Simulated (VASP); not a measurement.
# LiInPt (P-6m2) in VASP: single point with PBEsol

Aim: the single point of LiInPt with PBEsol.

Program: VASP 6.6.1. These are calculated values, not measurements. Logs are shortened: lines on timing, memory, paths and dates and some standing lists are left out, and cuts for length are marked.

## Step 1: The cell of the first run

Symmetry: P-6m2, No. 187, hexagonal system. The conventional cell has a = 4.440 Å, b = 4.440 Å, c = 2.921 Å, α = 90.00°, β = 90.00°, γ = 120.00°. Li (site symmetry -6m2) has 3 Pt at 2.56 Å and 2 Li at 2.92 Å and 6 In at 2.95 Å within 3.4 Å. Within 3.8 Å of In (site symmetry -6m2) lie 2 In at 2.92 Å and 6 Pt at 2.95 Å and 6 Li at 2.95 Å. Pt (site symmetry -6m2) has 3 Li at 2.56 Å and 2 Pt at 2.92 Å and 6 In at 2.95 Å within 3.4 Å.

## Step 2: Single point, PBEsol

File INCAR:

```
PREC     = Accurate       # precision mode
ENCUT    = 520            # plane-wave cutoff, eV
EDIFF    = 1E-6           # SCF threshold, eV
ISMEAR   = -1             # smearing method
SIGMA    = 0.15           # smearing width, eV
LREAL    = F              # projectors in reciprocal space
LASPH    = T              # aspherical terms in the spheres
NELM     = 100            # most SCF steps
ALGO     = Normal         # electronic algorithm
ISIF     = 2              # what is computed and relaxed
LWAVE    = F              # write WAVECAR
LCHARG   = F              # write CHGCAR
GGA      = PS             # functional
NBANDS   = 20             # bands
```

File KPOINTS:

```
Automatic mesh
0
Gamma
  8 8 10
```

File POSCAR:

```
LiInPt
1.0
    4.4398300000      0.0000000000      0.0000000000
   -2.2199200000      3.8450100000      0.0000000000
    0.0000000000      0.0000000000      2.9206000000
Li In Pt
1 1 1
Direct
    0.0000000000      0.0000000000      0.0000000000
    0.3333333333      0.6666666667      0.5000000000
    0.6666666667      0.3333333333      0.0000000000
```

Potentials or basis: VASP PAW PBE potentials, release 64 (Li_sv, In_d, Pt).

Command:

```
cat potpaw_PBE.64/Li_sv/POTCAR potpaw_PBE.64/In_d/POTCAR potpaw_PBE.64/Pt/POTCAR > POTCAR
mpirun -np 1 vasp_std > vasp.out
```

OUTCAR:

```text
PREC = Accurate
   ENCUT = 520
   EDIFF = 1E-6
   ISMEAR = -1
   LREAL = F
   LASPH = T
   NELM = 100
   ISIF = 2
   GGA = PS

 ion  position               nearest neighbor table
   1  0.000  0.000  0.000-   3 2.56   3 2.56   3 2.56   2 2.95   2 2.95   2 2.95   2 2.95   2 2.95
                             2 2.95
   2  0.333  0.667  0.500-   3 2.95   3 2.95   1 2.95   1 2.95   1 2.95   1 2.95   3 2.95   3 2.95
                             3 2.95   3 2.95   1 2.95   1 2.95
   3  0.667  0.333  0.000-   1 2.56   1 2.56   1 2.56   2 2.95   2 2.95   2 2.95   2 2.95   2 2.95
                             2 2.95

  LATTYP: Found a hexagonal cell.
 ALAT       =     4.4398300000
 C/A-ratio  =     0.6578179795

  Lattice vectors:

 A1 = (   4.4398300000,   0.0000000000,   0.0000000000)
 A2 = (  -2.2199200000,   3.8450100000,   0.0000000000)
 A3 = (   0.0000000000,   0.0000000000,   2.9206000000)

Analysis of symmetry for initial positions (statically):
=====================================================================
 Subroutine PRICEL returns:
 Original cell was already a primitive cell.

 Routine SETGRP: Setting up the symmetry group for a
 hexagonal supercell.

 Subroutine GETGRP returns: Found 12 space group operations
 (whereof 12 operations were pure point group operations)
 out of a pool of 24 trial point group operations.

The static configuration has the point symmetry D_3h.

Analysis of symmetry for dynamics (positions and initial velocities):
=====================================================================
 Subroutine PRICEL returns:
 Original cell was already a primitive cell.

 Routine SETGRP: Setting up the symmetry group for a
 hexagonal supercell.

 Subroutine GETGRP returns: Found 12 space group operations
 (whereof 12 operations were pure point group operations)
 out of a pool of 24 trial point group operations.

The dynamic configuration has the point symmetry D_3h.

 Subroutine INISYM returns: Found 12 space group operations
 (whereof 12 operations are pure point group operations),
 and found     1 'primitive' translations

----------------------------------------------------------------------------------------

                                     Primitive cell

  volume of cell :      49.8581

  direct lattice vectors                    reciprocal lattice vectors
     4.439830000  0.000000000  0.000000000     0.225233849  0.130038966  0.000000000
    -2.219920000  3.845010000  0.000000000     0.000000000  0.260077347  0.000000000
     0.000000000  0.000000000  2.920600000     0.000000000  0.000000000  0.342395398

  length of vectors
     4.439830000  4.439836338  2.920600000     0.260077718  0.260077347  0.342395398

  position of ions in fractional coordinates (direct lattice)
     0.000000000  0.000000000  0.000000000
     0.333333333  0.666666667  0.500000000
     0.666666667  0.333333333  0.000000000

  ion indices of the primitive-cell ions
   primitive index   ion index
                 1           1
                 2           2
                 3           3

----------------------------------------------------------------------------------------

 KPOINTS: Automatic mesh

Automatic generation of k-mesh.
 Grid dimensions read from file:
 generate k-points for:    8    8   10

 Generating k-lattice:

  Cartesian coordinates                     Fractional coordinates (reciprocal lattice)
     0.028154231  0.016254871  0.000000000     0.125000000  0.000000000  0.000000000
     0.000000000  0.032509668  0.000000000     0.000000000  0.125000000  0.000000000
     0.000000000  0.000000000  0.034239540     0.000000000  0.000000000  0.100000000

  Length of vectors
     0.032509715  0.032509668  0.034239540

  Shift w.r.t. Gamma in fractional coordinates (k-lattice)
     0.000000000  0.000000000  0.000000000

 Subroutine IBZKPT returns following result:
 ===========================================

 Found     60 irreducible k-points:

 Following reciprocal coordinates:
            Coordinates               Weight
  0.000000  0.000000  0.000000      1.000000
  0.125000  0.000000  0.000000      6.000000
  0.250000  0.000000  0.000000      6.000000
  0.375000 -0.000000  0.000000      6.000000
  0.500000  0.000000  0.000000      3.000000
  0.125000  0.125000  0.000000      6.000000
[... 16 lines left out ...]
  0.250000  0.000000  0.200000     12.000000
  0.375000 -0.000000  0.200000     12.000000
 [... further k-points ...]
   k-points           NKPTS =     60   k-points in BZ     NKDIM =     60   number of bands    NBANDS=     20
   number of dos      NEDOS =    301   number of ions     NIONS =      3
   total plane-waves  NPLWV =  31104
   dimension x,y,z NGX =    36 NGY =   36 NGZ =   24
   dimension x,y,z NGXF=    72 NGYF=   72 NGZF=   48
   ions per type =               1   1   1
   NGX,Y,Z   is equivalent  to a cutoff of  13.48, 13.48, 13.66 a.u.
   NGXF,Y,Z  is equivalent  to a cutoff of  26.96, 26.96, 27.32 a.u.
 SYSTEM =  unknown system
   PREC   = accura    normal or accurate (medium, high low for compatibility)
   ISTART =      0    job   : 0-new  1-cont  2-samecut
   ICHARG =      2    charge: 1-file 2-atom 10-const
   ISPIN  =      1    spin polarized calculation?
   LNONCOLLINEAR =      F non collinear calculations
   LSORBIT =      F    spin-orbit coupling
   LASPH  =      T    aspherical Exc in radial PAW
   ENCUT  =  520.0 eV  38.22 Ry    6.18 a.u.   8.26  8.26  5.43*2*pi/ulx,y,z
   NELM   =    100;   NELMIN=  2; NELMDL= -5     # of ELM steps
   EDIFF  = 0.1E-05   stopping-criterion for ELM
   LREAL  =      F    real-space projection
   EDIFFG = 0.1E-04   stopping-criterion for IOM
   NSW    =      0    number of steps for IOM
   IBRION =     -1    ionic relax: 0-MD 1-quasi-New 2-CG
   NFREE  =      0    steps in history (QN), initial steepest desc. (CG)
   ISIF   =      2    stress and relaxation
   ISYM   =      2    0-nonsym 1-usesym 2-fastsym
   POTIM  = 0.5000    time-step for ionic-motion
   TEBEG  =    0.0;   TEEND  =   0.0 temperature during run
   PSTRESS=    0.0 pullay stress
   NELECT =      26.0000    total number of electrons
   NUPDOWN=      -1.0000    fix difference up-down
   EMIN   =  10.00;   EMAX   =-10.00  energy-range for DOS
   EFERMI =   0.00;   METHOD = LEGACY
   ISMEAR =    -1;   SIGMA  =   0.15  broadening in eV -4-tet -1-fermi 0-gaus
   EFERMI_NEDOS =   21; number of points for ismear=-14 and -15
   IALGO  =     38    algorithm
   IMIX   =      4    mixing-type and parameters
     AMIX     =   0.40;   BMIX     =  1.00
     AMIX_MAG =   1.60;   BMIX_MAG =  1.00
  volume/ion in A,a.u.               =      16.62       112.15
  Fermi-wavevector in a.u.,A,eV,Ry     =   1.317712  2.490115 23.624695  1.736366
  Thomas-Fermi vector in A             =   2.447734
   LORBIT       =      0    0 simple, 1 ext, 2 COOP (PROOUT), +10 PAW based schemes
   GGA     = PS    functional components
   LHFCALC =     F    Hartree Fock is set to
   AEXX    =    0.0000 exact exchange contribution
   IVDW    =     0    specifies the selected vdW correction
   LEPSILON=     F    determine dielectric tensor
   LRPA    =     F    only Hartree local field effects (RPA)
 non-spin polarized calculation
  energy-cutoff  :      520.00
  volume of cell :       49.86
 maximum number of plane-waves:      1362
 NGX is ok and might be reduce to    36
   NGX = 17   NGY = 17   NGZ = 11

 number of electron      26.0000000 magnetization

 Free energy of the ion-electron system (eV)
  ---------------------------------------------------
  ext. energy  EPLUGINS =         0.00000000
  ---------------------------------------------------
  free energy    TOTEN  =       -13.46053813 eV

  energy without entropy =      -13.40433711  energy(sigma->0) =      -13.43243762

 E-fermi :   7.8101     XC(G=0): -11.2208

 val. band max:        7.6984969051   @ k =   0.2500   0.1250   0.5000
 cond. band min:       7.8528359386   @ k =   0.2500   0.1250   0.4000
 fundamental gap:      0.1543390336
 Fermi energy:         7.8101083741

 k-point     1 :       0.0000    0.0000    0.0000
  band No.  band energies     occupation
      1     -37.3328      2.00000
      2      -7.1422      2.00000
      3      -6.6419      2.00000
      4      -6.6419      2.00000
      5      -6.4634      2.00000
      6      -6.4634      2.00000
[... 12 lines left out ...]
     19      15.7165      0.00000
     20      22.3122      0.00000

 k-point     2 :       0.1250    0.0000    0.0000
  band No.  band energies     occupation
      1     -37.3327      2.00000
      2      -7.1403      2.00000
      3      -6.6458      2.00000
      4      -6.6376      2.00000
      5      -6.4640      2.00000
      6      -6.4636      2.00000
[... 12 lines left out ...]
     19      15.9808      0.00000
     20      22.1220      0.00000

 k-point     3 :       0.2500    0.0000    0.0000
  band No.  band energies     occupation
      1     -37.3325      2.00000
      2      -7.1358      2.00000
      3      -6.6550      2.00000
      4      -6.6272      2.00000
      5      -6.4655      2.00000
      6      -6.4641      2.00000
[... 12 lines left out ...]
     19      17.2517      0.00000
     20      21.6676      0.00000

 k-point     4 :       0.3750   -0.0000    0.0000
  band No.  band energies     occupation
      1     -37.3323      2.00000
      2      -7.1314      2.00000
      3      -6.6640      2.00000
      4      -6.6167      2.00000
      5      -6.4670      2.00000
      6      -6.4647      2.00000
[... 12 lines left out ...]
     19      19.6261      0.00000
     20      20.7040      0.00000

 k-point     5 :       0.5000    0.0000    0.0000
  band No.  band energies     occupation
      1     -37.3323      2.00000
      2      -7.1297      2.00000
      3      -6.6676      2.00000
      4      -6.6124      2.00000
      5      -6.4676      2.00000
      6      -6.4649      2.00000
[... 12 lines left out ...]
     19      18.8954      0.00000
     20      19.6831      0.00000
[... 353 lines left out ...]
      6      -6.6055      2.00000
[... 12 lines left out ...]
     19      15.3928      0.00000
     20      20.8848      0.00000

 k-point    22 :       0.1250    0.0000    0.2000
  band No.  band energies     occupation
      1     -37.3287      2.00000
      2      -6.8493      2.00000
      3      -6.6318      2.00000
      4      -6.6263      2.00000
      5      -6.6076      2.00000
      6      -6.6053      2.00000
[... 12 lines left out ...]
     19      15.9361      0.00000
     20      19.9511      0.00000

 k-point    23 :       0.2500    0.0000    0.2000
  band No.  band energies     occupation
      1     -37.3285      2.00000
      2      -6.8439      2.00000
      3      -6.6349      2.00000
      4      -6.6147      2.00000
      5      -6.6110      2.00000
      6      -6.6045      2.00000
[... 12 lines left out ...]
     19      17.0696      0.00000
     20      19.5276      0.00000

 k-point    24 :       0.3750   -0.0000    0.2000
  band No.  band energies     occupation
      1     -37.3283      2.00000
      2      -6.8388      2.00000
      3      -6.6403      2.00000
      4      -6.6119      2.00000
      5      -6.6067      2.00000
      6      -6.6000      2.00000
[... 12 lines left out ...]
     19      17.3047      0.00000
     20      19.6630      0.00000

 [... further k-points ...]
[... 5 lines left out ...]
  --------------------------------------------------------------------------------------
  -------------------------------------------------------------------------------------
  Total       -1.3845842     -1.3845874     -2.2100691      0.0000018      0.0000000      0.0000000
  in kB      -44.4932438    -44.4933464    -71.0199775      0.0000579      0.0000000      0.0000000
  external PRESSURE =     -53.3355226 kB  Pullay stress =       0.0000000 kB

 VOLUME and BASIS-vectors are now :
 -----------------------------------------------------------------------------
  energy-cutoff  :      520.00
  volume of cell :       49.86
      direct lattice vectors                 reciprocal lattice vectors
     4.439830000  0.000000000  0.000000000     0.225233849  0.130038966  0.000000000
    -2.219920000  3.845010000  0.000000000     0.000000000  0.260077347  0.000000000
     0.000000000  0.000000000  2.920600000     0.000000000  0.000000000  0.342395398

 POSITION                                       TOTAL-FORCE (eV/Angst)
 -----------------------------------------------------------------------------------
      0.00000      0.00000      0.00000         0.000000     -0.000000      0.000000
     -0.00000      2.56334      1.46030        -0.000000     -0.000000      0.000000
      2.21991      1.28167      0.00000        -0.000000      0.000000      0.000000
 -----------------------------------------------------------------------------------
    total drift:                                0.000001      0.000001     -0.000000

  FREE ENERGIE OF THE ION-ELECTRON SYSTEM (eV)
  ---------------------------------------------------
  free  energy   TOTEN  =       -13.4605381298 eV

  energy  without entropy=      -13.4043371075  energy(sigma->0) =      -13.43243762
```

It took 56 s on 1 thread of Intel Xeon Platinum 8175M at 2.50GHz (Skylake/Cascade Lake), shared host; peak memory 0.22 GiB.

What came out:

| Quantity | Value |
| --- | --- |
| Free energy | -13.4605 eV |
| Band gap on the k mesh | zero (bands 13 and 14 overlap by 4.57 eV) |

Caveat: the cutoff is under 1.25 times the usual one of these potentials, so pressure, stress and relaxed cells hold a basis-set (Pulay) error; the PAW data sets were made with another functional, which shifts forces and pressure a little; spin-orbit coupling is left out, which moves the levels of the heavy elements.

The gap in the log of VASP goes by the Fermi energy; the results here count the filled bands.